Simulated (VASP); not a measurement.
# Hf₃Te₂, self-consistent run: which settings are enough?

Hf₃Te₂, P1 (no. 1), 20 atoms in the cell. PBEsol; PAW potentials Hf_pv, Te (PBE set). VASP 6.6.1.

Wanted: energy within 10 meV/atom; forces within 0.05 eV/Å.

Caution: a tighter ENCUT was faster here than the one chosen; a tighter LREAL was faster here than the one chosen; What the run is for: forces in a large cell; Accuracy asked: screening; Cell repeated: 2 × 2 × 1.

POSCAR:
```
Hf3Te2
1.0
   -3.6836520628      3.6836520628     18.7168712886
    3.6836520628     -3.6836520628     18.7168712886
    1.8418260314      1.8418260314     -9.3584356443
Hf Te
12 8
Direct
    0.2572590000      0.2461610000      0.0040150000
    0.2519280000      0.7481740000      0.0015670000
    0.7501590000      0.2527650000      0.0069180000
    0.7471670000      0.7527710000     -0.0010470000
    0.0476610000      0.0415030000     -0.0070490000
    0.0472530000      0.5518760000      0.0158140000
    0.5421930000      0.0472550000     -0.0058800000
    0.5500080000      0.5424970000     -0.0043410000
    0.4533520000      0.4539850000     -0.0020830000
    0.4557120000      0.9509670000     -0.0038270000
    0.9557850000      0.4527820000     -0.0016670000
    0.9511670000      0.9548790000     -0.0050830000
    0.3267160000      0.3375360000      0.0063430000
    0.3304100000      0.8285290000     -0.0034770000
    0.8285420000      0.3321140000     -0.0077340000
    0.8321510000      0.8331350000      0.0060180000
    0.1724240000      0.1722610000      0.0158700000
    0.1752850000      0.6680300000      0.0109370000
    0.6673900000      0.1632040000     -0.0109060000
    0.6698750000      0.6714970000      0.0048430000
```

The series start from Plane-wave cutoff (eV): 250; Projection operators (LREAL): Auto, ROPT -0.00025; Electronic threshold (eV): 1e-5; Parallel layout: defaults; Program: vasp_std; Bands a block (NSIM): NSIM=4; Data layout and linear algebra: defaults. Each series keeps the choices made before it, and each single choice may use up half of a tolerance.

## Plane-wave cutoff (eV)

| Plane-wave cutoff (eV) | Energy less reference (meV/atom) | Forces, largest deviation (eV/Å) | SCF iterations | Time (s) |
|---|---|---|---|---|
| 200 | 21 | 0.051 | 19 | 189 |
| 220 | 8 | 0.017 | 18 | 137 |
| 250 | 2 | 0.005 | 18 | 253 |
| 290 | 1 | 0.004 | 18 | 157 |
| 350 (reference) | 0 | 0.000 | 18 | 229 |

Chosen: 250, the loosest value from which every tighter one stays within half of the tolerance.

## Projection operators (LREAL)

| Projection operators (LREAL) | Energy less reference (meV/atom) | Forces, largest deviation (eV/Å) | SCF iterations | Time (s) |
|---|---|---|---|---|
| Auto, ROPT -0.005 | -4 | 0.113 | 18 | 104 |
| Auto, ROPT -0.002 | -1 | 0.012 | 18 | 116 |
| Auto, ROPT -0.001 | 0 | 0.003 | 18 | 124 |
| Auto, ROPT -0.0005 | 0 | 0.002 | 18 | 119 |
| Auto, ROPT -0.00025 | 0 | 0.001 | 18 | 253 |
| Auto, ROPT -0.0001 | 0 | 0.001 | 18 | 154 |
| False (reference) | 0 | 0.000 | 18 | 59 |

Chosen: Auto, ROPT -0.002.

## All choices together

| Input | Energy less reference (meV/atom) | Forces, largest deviation (eV/Å) | Time (s) |
|---|---|---|---|
| the program's defaults (naive) | 6 | 0.131 | 31 |
| chosen settings | 1 | 0.017 | 116 |
| reference settings throughout | 0 | 0.000 | 109 |

The chosen settings stay within the tolerance of the reference run, but the reference itself isn't shown to be converged in: Electronic threshold (eV).

## The input

INCAR:
```
GGA = PS
ISMEAR = 1
SIGMA = 0.1
LWAVE = F
LCHARG = F
ISIF = 2
ISYM = 0
PREC = Accurate
LASPH = T
LREAL = Auto
ALGO = Normal
EDIFF = 1E-5
NELM = 120
GGA_COMPAT = F
ENCUT = 250
ROPT = -0.002 -0.002
NSIM = 4
```

KPOINTS:
```
k-points
0
Gamma
  1 1 1
```

Commands:
```
cat potpaw_PBE.64/Hf_pv/POTCAR potpaw_PBE.64/Te/POTCAR > POTCAR
mpirun -np 8 vasp_std > vasp.out
```

Limits: Only the k mesh 1 × 1 × 1 was run, so its error is untested.

The chosen input took VASP 6.6.1 116 s on 8 cores (AMD EPYC 7R43 (Zen 3)), a shared host.

## An input that fails: Gamma-only program on a mesh of k points

VASP's message: You are using the Gamma-point-only version with more than one k-point or some other non-Gamma k-point.

k mesh: 1 × 1 × 1 becomes 2 × 2 × 2.

Changes against the starting input:
```
- NELM = 120
+ NELM = 53
- vasp_std
+ vasp_gam
(KPOINTS)
-k-points
+Automatic mesh
-  1 1 1
+  2 2 2
+  0 0 0
```
